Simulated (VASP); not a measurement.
# A single sheet of Bi2Se3: what the settings do to the work function, part 3 of 5

Wanted: the error that each setting leaves in the work function or ionisation potential of a single sheet of Bi2Se3.

VASP 6.6.1, plane waves and PAW; the level of theory is named at each step.

So far. Step 9 (Another vacuum, vacuum width 24): Against the base run its depth below the vacuum changes by -0.00 eV and the energy by -0.1 meV an atom.

## Step 11: A lower cutoff, ENCUT 210

Level of this step: PBE; plane waves and PAW (Se, Bi) (VASP).

A lower cutoff is cheaper, and the test is whether a potential difference survives it better than the total energy.

Contents of INCAR:

```
SYSTEM = Bi2Se3
PREC = Normal
ENCUT = 210
EDIFF = 1E-06
NELM = 120
ISMEAR = 0
SIGMA = 0.05
LREAL = .FALSE.
ALGO = Normal
GGA = PE
NBANDS = 20
LORBIT = 11
LWAVE = .FALSE.
LCHARG = .FALSE.
KPAR = 4
LASPH = .TRUE.
IDIPOL = 3
LDIPOL = .TRUE.
DIPOL = 0.5 0.5 0.5
LVHAR = .TRUE.
LVACPOTAV = .TRUE.
```

Contents of POSCAR:

```
Bi2Se3
1.0
    4.1430000000      0.0000000000      0.0000000000
   -2.0715000000      3.5879432480      0.0000000000
    0.0000000000      0.0000000000     21.9661842666
Se Bi
3 2
Direct
    0.3333333330      0.6666666670      0.6585660980
    0.6666666670      0.3333333330      0.5000000000
    0.0000000000      0.0000000000      0.3414339020
    0.0000000000      0.0000000000      0.5879522560
    0.3333333330      0.6666666670      0.4120477440
```

Contents of KPOINTS:

```
Automatic mesh
0
Gamma
9 9 1
0 0 0
```

PAW data sets: Se and Bi (PBE family, release 64).

Started as:

```sh
$ mpirun -np 4 vasp_std
```

The log of the run:

```text
[... set-up lines as in an earlier step ...]
 entering main loop
       N       E                     dE             d eps       ncg     rms          rms(c)
DAV:   1     0.136925155122E+03    0.13693E+03   -0.60806E+03   480   0.507E+02
DAV:   2    -0.363144981792E+01   -0.14056E+03   -0.13782E+03   716   0.141E+02
DAV:   3    -0.203706795351E+02   -0.16739E+02   -0.16587E+02   572   0.566E+01
DAV:   4    -0.210299706821E+02   -0.65929E+00   -0.65765E+00   700   0.123E+01
[...]
DAV:  18    -0.201920410529E+02   -0.69454E-05   -0.27459E-07   396   0.227E-03    0.778E-04
DAV:  19    -0.201920435626E+02   -0.25097E-05   -0.81067E-08   308   0.129E-03    0.695E-04
DAV:  20    -0.201920437210E+02   -0.15833E-06   -0.19313E-08   264   0.693E-04
 [... a notice as in an earlier step ...]

   1 F= -.20192044E+02 E0= -.20192044E+02  d E =-.216482E-15
```

Wall time 4.8 s (4 MPI ranks of Intel Xeon 6975P-C (Granite Rapids), shared host); peak memory 0.6 GiB; 16 s of CPU time.

OUTCAR, selected parts (step 11):

```text
  Total        1.2197386      1.2197386      1.0810377      0.0000000      0.0000000      0.0000000
  in kB        5.9849737      5.9849737      5.3044004      0.0000000      0.0000000      0.0000000
  external PRESSURE =       5.7581159 kB  Pullay stress =       0.0000000 kB

 POSITION                                       TOTAL-FORCE (eV/Angst)
 -----------------------------------------------------------------------------------
     -0.00000      2.39196     14.46618         0.000000      0.000000      0.255441
      2.07150      1.19598     10.98309         0.000000      0.000000     -0.000000
      0.00000      0.00000      7.50000        -0.000000      0.000000     -0.255441
      0.00000      0.00000     12.91507        -0.000000      0.000000     -0.076767
     -0.00000      2.39196      9.05112         0.000000      0.000000      0.076767
 -----------------------------------------------------------------------------------
    total drift:                               -0.000001      0.000001     -0.000654

  FREE ENERGIE OF THE ION-ELECTRON SYSTEM (eV)
  ---------------------------------------------------
  free  energy   TOTEN  =       -20.1920437210 eV

  energy  without entropy=      -20.1920437210  energy(sigma->0) =      -20.19204372

[... 1 part as in an earlier step ...]

[... 2 further parts left out ...]
[key lines of the parts left out:]
E-fermi :  -1.4324
```

Numbers from this step:

| Item | Value |
| --- | --- |
| free energy (TOTEN) | -20.19 eV |
| Fermi energy | -1.432 eV |
| dipole moment | 0, 0, -1.70e-5 e·Å |
| vacuum levels | 4.243, 4.243 eV |
| ionisation potentials of the upper and lower face | 5.949, 5.949 eV |
| electron affinities of the upper and lower face | 5.078, 5.078 eV |
| highest filled level below the vacuum | 5.949 eV |
| gap on the k-mesh | 0.8706 eV |
| least direct gap on the k-mesh | 1.282 eV |

Against the base run its depth below the vacuum changes by -0.01 eV and the energy by +1.6 meV an atom.

## Step 12: A lower cutoff, ENCUT 280

INCAR: that of step 11 with these lines changed.

```diff
@@ -2,3 +2,3 @@
 PREC = Normal
-ENCUT = 210
+ENCUT = 280
 EDIFF = 1E-06
```

POSCAR is that of step 11.

KPOINTS is that of step 11.

Started as:

```sh
$ mpirun -np 4 vasp_std
```

The log of the run:

```text
[... set-up lines as in an earlier step ...]
 entering main loop
       N       E                     dE             d eps       ncg     rms          rms(c)
DAV:   1     0.153765006324E+03    0.15377E+03   -0.68416E+03   480   0.634E+02
DAV:   2    -0.139064381881E+01   -0.15516E+03   -0.15192E+03   748   0.151E+02
DAV:   3    -0.203344702892E+02   -0.18944E+02   -0.18730E+02   580   0.606E+01
DAV:   4    -0.210463580937E+02   -0.71189E+00   -0.71050E+00   736   0.130E+01
[...]
DAV:  18    -0.201997252379E+02   -0.12084E-04   -0.38394E-07   408   0.241E-03    0.862E-04
DAV:  19    -0.201997273383E+02   -0.21004E-05   -0.53203E-08   312   0.111E-03    0.647E-04
DAV:  20    -0.201997275372E+02   -0.19895E-06   -0.18181E-08   264   0.670E-04
 [... a notice as in an earlier step ...]

   1 F= -.20199728E+02 E0= -.20199728E+02  d E =-.196242E-15
```

It took 6.2 s on 4 MPI ranks; peak memory 0.72 GiB; 22 s of CPU time.

OUTCAR, selected parts (step 12):

```text
  Total        1.5869593      1.5869593      1.4455141     -0.0000000      0.0000000      0.0000000
  in kB        7.7868402      7.7868402      7.0928014     -0.0000000      0.0000000      0.0000000
  external PRESSURE =       7.5554939 kB  Pullay stress =       0.0000000 kB

 POSITION                                       TOTAL-FORCE (eV/Angst)
 -----------------------------------------------------------------------------------
     -0.00000      2.39196     14.46618        -0.000000      0.000000      0.249224
      2.07150      1.19598     10.98309         0.000000      0.000000      0.000000
      0.00000      0.00000      7.50000         0.000000     -0.000000     -0.249224
      0.00000      0.00000     12.91507         0.000000     -0.000000     -0.071277
     -0.00000      2.39196      9.05112         0.000000      0.000000      0.071277
 -----------------------------------------------------------------------------------
    total drift:                                0.000000     -0.000000      0.000000

  FREE ENERGIE OF THE ION-ELECTRON SYSTEM (eV)
  ---------------------------------------------------
  free  energy   TOTEN  =       -20.1997275372 eV

  energy  without entropy=      -20.1997275372  energy(sigma->0) =      -20.19972754

[... 1 part as in an earlier step ...]

[... 2 further parts left out ...]
[key lines of the parts left out:]
E-fermi :  -1.4334
```

Numbers from this step:

* free energy (TOTEN): -20.20 eV
* Fermi energy: -1.433 eV
* dipole moment: 0, 0, 0 e·Å
* vacuum levels: 4.246, 4.246 eV
* ionisation potentials of the upper and lower face: 5.953, 5.953 eV
* electron affinities of the upper and lower face: 5.081, 5.081 eV
* highest filled level below the vacuum: 5.953 eV
* gap on the k-mesh: 0.8721 eV
* least direct gap on the k-mesh: 1.284 eV

Against the base run its depth below the vacuum changes by -0.00 eV and the energy by +0.1 meV an atom.

## Step 13: Another smearing width, SIGMA 0.02

The width trades sharpness at the Fermi level against the mesh needed.

INCAR: that of step 12 with these lines changed.

```diff
@@ -2,3 +2,3 @@
 PREC = Normal
-ENCUT = 280
+ENCUT = 350
 EDIFF = 1E-06
@@ -6,3 +6,3 @@
 ISMEAR = 0
-SIGMA = 0.05
+SIGMA = 0.02
 LREAL = .FALSE.
```

POSCAR is that of step 12.

KPOINTS is that of step 12.

Started as:

```sh
$ mpirun -np 4 vasp_std
```

The log of the run:

```text
[... set-up lines as in an earlier step ...]
 entering main loop
       N       E                     dE             d eps       ncg     rms          rms(c)
DAV:   1     0.169931231817E+03    0.16993E+03   -0.75980E+03   480   0.755E+02
DAV:   2     0.139380588294E+01   -0.16854E+03   -0.16466E+03   764   0.158E+02
DAV:   3    -0.202247738527E+02   -0.21619E+02   -0.21356E+02   572   0.648E+01
DAV:   4    -0.210405799957E+02   -0.81581E+00   -0.81318E+00   708   0.142E+01
[... 3 cycles as in an earlier step ...]
DAV:   8    -0.202020939683E+02   -0.11183E-01   -0.80589E-02   536   0.138E+00    0.642E-01
DAV:   9    -0.201994834243E+02    0.26105E-02   -0.75221E-03   616   0.666E-01    0.269E-01
[... 3 cycles as in an earlier step ...]
DAV:  13    -0.201998575266E+02   -0.23225E-04   -0.10264E-05   600   0.153E-02    0.120E-02
DAV:  14    -0.201999123764E+02   -0.54850E-04   -0.57387E-06   580   0.119E-02    0.672E-03
DAV:  15    -0.201999173803E+02   -0.50040E-05   -0.65636E-07   348   0.456E-03    0.261E-03
DAV:  16    -0.201999599496E+02   -0.42569E-04   -0.20655E-06   468   0.529E-03    0.277E-03
DAV:  17    -0.201999650731E+02   -0.51235E-05   -0.13230E-07   348   0.168E-03    0.245E-03
DAV:  18    -0.201999767995E+02   -0.11726E-04   -0.33487E-07   392   0.236E-03    0.696E-04
DAV:  19    -0.201999795641E+02   -0.27646E-05   -0.62227E-08   332   0.112E-03    0.761E-04
DAV:  20    -0.201999798628E+02   -0.29876E-06   -0.19057E-08   288   0.682E-04
 [... a notice as in an earlier step ...]

   1 F= -.20199980E+02 E0= -.20199980E+02  d E =-.701817E-25
```

Run time: 8 s. Hardware: 4 MPI ranks; peak memory 0.86 GiB; 28 s of CPU time.

Parts of OUTCAR (step 13):

```text
  Total        1.5790618      1.5790618      1.4414906      0.0000000      0.0000000      0.0000000
  in kB        7.7480889      7.7480889      7.0730590      0.0000000      0.0000000      0.0000000
  external PRESSURE =       7.5230789 kB  Pullay stress =       0.0000000 kB

 POSITION                                       TOTAL-FORCE (eV/Angst)
 -----------------------------------------------------------------------------------
     -0.00000      2.39196     14.46618         0.000000     -0.000000      0.248222
      2.07150      1.19598     10.98309         0.000000     -0.000000      0.000000
      0.00000      0.00000      7.50000        -0.000000      0.000000     -0.248222
      0.00000      0.00000     12.91507        -0.000000      0.000000     -0.070671
     -0.00000      2.39196      9.05112         0.000000     -0.000000      0.070671
 -----------------------------------------------------------------------------------
    total drift:                                0.000000      0.000000      0.000120

  FREE ENERGIE OF THE ION-ELECTRON SYSTEM (eV)
  ---------------------------------------------------
  free  energy   TOTEN  =       -20.1999798628 eV

  energy  without entropy=      -20.1999798628  energy(sigma->0) =      -20.19997986

[... 2 parts as in an earlier step ...]

[... 1 further part left out ...]
[key lines of the parts left out:]
E-fermi :  -1.5648
```

Numbers from this step:

| Item | Value |
| --- | --- |
| Fermi energy | -1.565 eV |
| dipole moment | 0, 0, 3.00e-6 e·Å |
| vacuum levels | 4.248, 4.248 eV |
| ionisation potentials of the upper and lower face | 5.955, 5.955 eV |
| electron affinities of the upper and lower face | 5.083, 5.083 eV |
| highest filled level below the vacuum | 5.955 eV |
| least direct gap on the k-mesh | 1.283 eV |

Against the base run its depth below the vacuum changes by +0.00 eV and the energy by +0.0 meV an atom.

## Step 14: Another smearing width, SIGMA 0.4

INCAR: that of step 13 with these lines changed.

```diff
@@ -6,3 +6,3 @@
 ISMEAR = 0
-SIGMA = 0.02
+SIGMA = 0.4
 LREAL = .FALSE.
```

POSCAR is that of step 13.

KPOINTS is that of step 13.

Started as:

```sh
$ mpirun -np 4 vasp_std
```

The log of the run:

```text
[... set-up lines as in an earlier step ...]
 entering main loop
       N       E                     dE             d eps       ncg     rms          rms(c)
DAV:   1     0.169771636160E+03    0.16977E+03   -0.75980E+03   480   0.755E+02
DAV:   2     0.138698170721E+01   -0.16838E+03   -0.16437E+03   764   0.158E+02
DAV:   3    -0.202249329267E+02   -0.21612E+02   -0.21336E+02   572   0.648E+01
DAV:   4    -0.210407186760E+02   -0.81579E+00   -0.81316E+00   708   0.142E+01
[...]
DAV:  18    -0.202014808738E+02   -0.11908E-04   -0.34408E-07   392   0.237E-03    0.683E-04
DAV:  19    -0.202014834862E+02   -0.26124E-05   -0.56646E-08   340   0.109E-03    0.693E-04
DAV:  20    -0.202014837515E+02   -0.26538E-06   -0.18465E-08   288   0.659E-04
 [... a notice as in an earlier step ...]

   1 F= -.20201484E+02 E0= -.20197721E+02  d E =-.752507E-02
```

It took 8 s on 4 MPI ranks; peak memory 0.87 GiB.

OUTCAR, selected parts (step 14):

```text
  Total        1.5929685      1.5929685      1.4154985     -0.0000000     -0.0000000      0.0000000
  in kB        7.8163256      7.8163256      6.9455217     -0.0000000     -0.0000000      0.0000000
  external PRESSURE =       7.5260577 kB  Pullay stress =       0.0000000 kB

 POSITION                                       TOTAL-FORCE (eV/Angst)
 -----------------------------------------------------------------------------------
     -0.00000      2.39196     14.46618        -0.000000     -0.000000      0.244168
      2.07150      1.19598     10.98309         0.000000     -0.000000      0.000000
      0.00000      0.00000      7.50000        -0.000000      0.000000     -0.244168
      0.00000      0.00000     12.91507        -0.000000      0.000000     -0.070080
     -0.00000      2.39196      9.05112         0.000000     -0.000000      0.070080
 -----------------------------------------------------------------------------------
    total drift:                                0.000000      0.000000      0.000120

  FREE ENERGIE OF THE ION-ELECTRON SYSTEM (eV)
  ---------------------------------------------------
  free  energy   TOTEN  =       -20.2014837515 eV

  energy  without entropy=      -20.1939586864  energy(sigma->0) =      -20.19772122

[... 2 parts as in an earlier step ...]

[... 1 further part left out ...]
[key lines of the parts left out:]
E-fermi :  -1.0480
```

This step gave:

| Property | Result |
| --- | --- |
| energy at zero smearing | -20.20 eV |
| Fermi energy | -1.048 eV |
| vacuum levels | 4.247, 4.247 eV |
| ionisation potentials of the upper and lower face | 5.954, 5.954 eV |
| electron affinities of the upper and lower face | 5.081, 5.081 eV |
| highest filled level below the vacuum | 5.954 eV |
| gap on the k-mesh | 0.8736 eV |
| least direct gap on the k-mesh | 1.285 eV |

Against the base run its depth below the vacuum changes by -0.00 eV and the energy by +0.5 meV an atom.

## Step 15: Another level, functional LDA, disp none

This step: LDA; plane waves and PAW (Se, Bi) (VASP 6.6.1).

Beside the numerical settings stands the choice of exchange and correlation.

INCAR: that of step 14 with these lines changed.

```diff
@@ -6,6 +6,6 @@
 ISMEAR = 0
-SIGMA = 0.4
+SIGMA = 0.05
 LREAL = .FALSE.
 ALGO = Normal
-GGA = PE
+GGA = CA
 NBANDS = 20
```

POSCAR is that of step 14.

KPOINTS is that of step 14.

Started as:

```sh
$ mpirun -np 4 vasp_std
```

The log of the run:

```text
[banner, memory and clock lines left out]
running    4 mpi-ranks, on    1 nodes
 distrk:  each k-point on    1 cores,    4 groups
 distr:  one band on    1 cores,    1 groups

 POSCAR found type information on POSCAR SeBi
 POSCAR found :  2 types and       5 ions
|                                                                             |
|               ----> ADVICE to this user running VASP <----                  |
|                                                                             |
|     You enforced a specific xc type in the INCAR file but a different       |
|     [... a line on the potential file left out ...]
|     I HOPE YOU KNOW WHAT YOU ARE DOING!                                     |
|                                                                             |

 LDA part: xc-table for (Slater(with rela. corr.)+CA(PZ))
 , standard interpolation
 POSCAR, INCAR and KPOINTS ok, starting setup
 FFT: planning ... GRIDC
 FFT: planning ... GRID_SOFT
 FFT: planning ... GRID
 WAVECAR not read
 entering main loop
       N       E                     dE             d eps       ncg     rms          rms(c)
DAV:   1     0.168105993168E+03    0.16811E+03   -0.76158E+03   480   0.755E+02
DAV:   2    -0.135787451262E+01   -0.16946E+03   -0.16567E+03   760   0.159E+02
DAV:   3    -0.232376836677E+02   -0.21880E+02   -0.21609E+02   572   0.653E+01
DAV:   4    -0.240922080324E+02   -0.85452E+00   -0.85202E+00   708   0.145E+01
DAV:   5    -0.241038744371E+02   -0.11666E-01   -0.11656E-01   652   0.157E+00    0.643E+00
DAV:   6    -0.232398232285E+02    0.86405E+00   -0.22983E+00   516   0.630E+00    0.344E+00
DAV:   7    -0.232202577759E+02    0.19565E-01   -0.43485E-01   552   0.347E+00    0.202E+00
DAV:   8    -0.232210596093E+02   -0.80183E-03   -0.65885E-02   536   0.127E+00    0.619E-01
DAV:   9    -0.232183766780E+02    0.26829E-02   -0.70398E-03   568   0.591E-01    0.259E-01
DAV:  10    -0.232185295180E+02   -0.15284E-03   -0.34632E-03   536   0.318E-01    0.129E-01
DAV:  11    -0.232184479273E+02    0.81591E-04   -0.45795E-04   540   0.104E-01    0.848E-02
DAV:  12    -0.232184767947E+02   -0.28867E-04   -0.92524E-05   700   0.446E-02    0.142E-02
DAV:  13    -0.232184905514E+02   -0.13757E-04   -0.12813E-05   540   0.179E-02    0.142E-02
DAV:  14    -0.232185192323E+02   -0.28681E-04   -0.23842E-06   476   0.722E-03    0.652E-03
DAV:  15    -0.232185280076E+02   -0.87753E-05   -0.29451E-07   292   0.316E-03    0.144E-03
DAV:  16    -0.232185568345E+02   -0.28827E-04   -0.79424E-07   412   0.350E-03    0.162E-03
DAV:  17    -0.232185695381E+02   -0.12704E-04   -0.18738E-07   352   0.161E-03    0.107E-03
DAV:  18    -0.232185786048E+02   -0.90667E-05   -0.22241E-07   376   0.152E-03    0.112E-03
DAV:  19    -0.232185811802E+02   -0.25754E-05   -0.58656E-08   340   0.940E-04    0.253E-04
DAV:  20    -0.232185812586E+02   -0.78415E-07   -0.10331E-08   264   0.426E-04
 [... a notice as in an earlier step ...]

   1 F= -.23218581E+02 E0= -.23218581E+02  d E =-.645362E-11
```

Elapsed: 5.8 s, on 4 MPI ranks; peak memory 0.73 GiB; 20 s of CPU time.

OUTCAR, selected parts (step 15):

```text
   NELECT =      28.0000    total number of electrons

 E-fermi :  -1.7186

 k-point     1 :       0.0000    0.0000    0.0000
  band No.  band energies     occupation
    ...
     10      -3.0212      2.00000
     11      -2.6664      2.00000
     12      -2.5960      2.00000
     13      -2.5960      2.00000
     14      -2.3813      2.00000
     15      -1.1978      0.00000
     16       0.1609      0.00000
     17       0.1609      0.00000
     18       0.6250      0.00000
     19       1.1584      0.00000
    ...

  Total       -1.7215035     -1.7215035     -1.2618071     -0.0000000      0.0000000      0.0000000
  in kB       -8.4470171     -8.4470171     -6.1913936     -0.0000000      0.0000000      0.0000000
  external PRESSURE =      -7.6951426 kB  Pullay stress =       0.0000000 kB

 POSITION                                       TOTAL-FORCE (eV/Angst)
 -----------------------------------------------------------------------------------
     -0.00000      2.39196     14.46618        -0.000000      0.000000     -0.131804
      2.07150      1.19598     10.98309         0.000000      0.000000      0.000000
      0.00000      0.00000      7.50000         0.000000      0.000000      0.131804
      0.00000      0.00000     12.91507        -0.000000      0.000000     -0.081617
     -0.00000      2.39196      9.05112         0.000000      0.000000      0.081617
 -----------------------------------------------------------------------------------
    total drift:                                0.000000      0.000000      0.000094

  FREE ENERGIE OF THE ION-ELECTRON SYSTEM (eV)
  ---------------------------------------------------
  free  energy   TOTEN  =       -23.2185812586 eV

  energy  without entropy=      -23.2185812586  energy(sigma->0) =      -23.21858126

 vacuum level on the upper side and lower side of the slab         4.228         4.228

[... 10 parts as in an earlier step ...]

[... 8 further parts left out ...]
```

The PAW data sets were made with PBE, though LDA sets exist; this is a small mismatch.

This step gave:

```
free energy (TOTEN)                               : -23.22 eV
Fermi energy                                      : -1.719 eV
vacuum levels                                     : 4.228, 4.228 eV
ionisation potentials of the upper and lower face : 6.168, 6.168 eV
electron affinities of the upper and lower face   : 5.426, 5.426 eV
highest filled level below the vacuum             : 6.168 eV
gap on the k-mesh                                 : 0.7426 eV
least direct gap on the k-mesh                    : 1.183 eV
```

Force by atom:

| atom | x (eV/Å) | y (eV/Å) | z (eV/Å) | size |
| --- | --- | --- | --- | --- |
| Se1 | 0.000 | 0.000 | -0.132 | 0.132 |
| Se2 | 0.000 | 0.000 | 0.000 | 0.000 |
| Se3 | 0.000 | 0.000 | 0.132 | 0.132 |
| Bi4 | 0.000 | 0.000 | -0.082 | 0.082 |
| Bi5 | 0.000 | 0.000 | 0.082 | 0.082 |

Against the base run its depth below the vacuum changes by +0.21 eV.

(Part 3 of 5 ends here.)

[Lines on the potential files, build, host, timing and source positions are cut from VASP's logs without a mark.]

[Logs are printed without paths, hosts, clocks, repeated set-up lines and the standing remarks that a program may print on its own settings, such as how far it seeks lower states.]

[Hosts, paths, dates, database ids (printed as entryN), source tags and the programs' standing remarks are cut or masked in the printed files.]

[Runs that stopped without an error message from VASP are left out.]

[In band tables of VASP the shares of atoms and orbitals are scaled to a sum of 1 inside the atoms' spheres.]
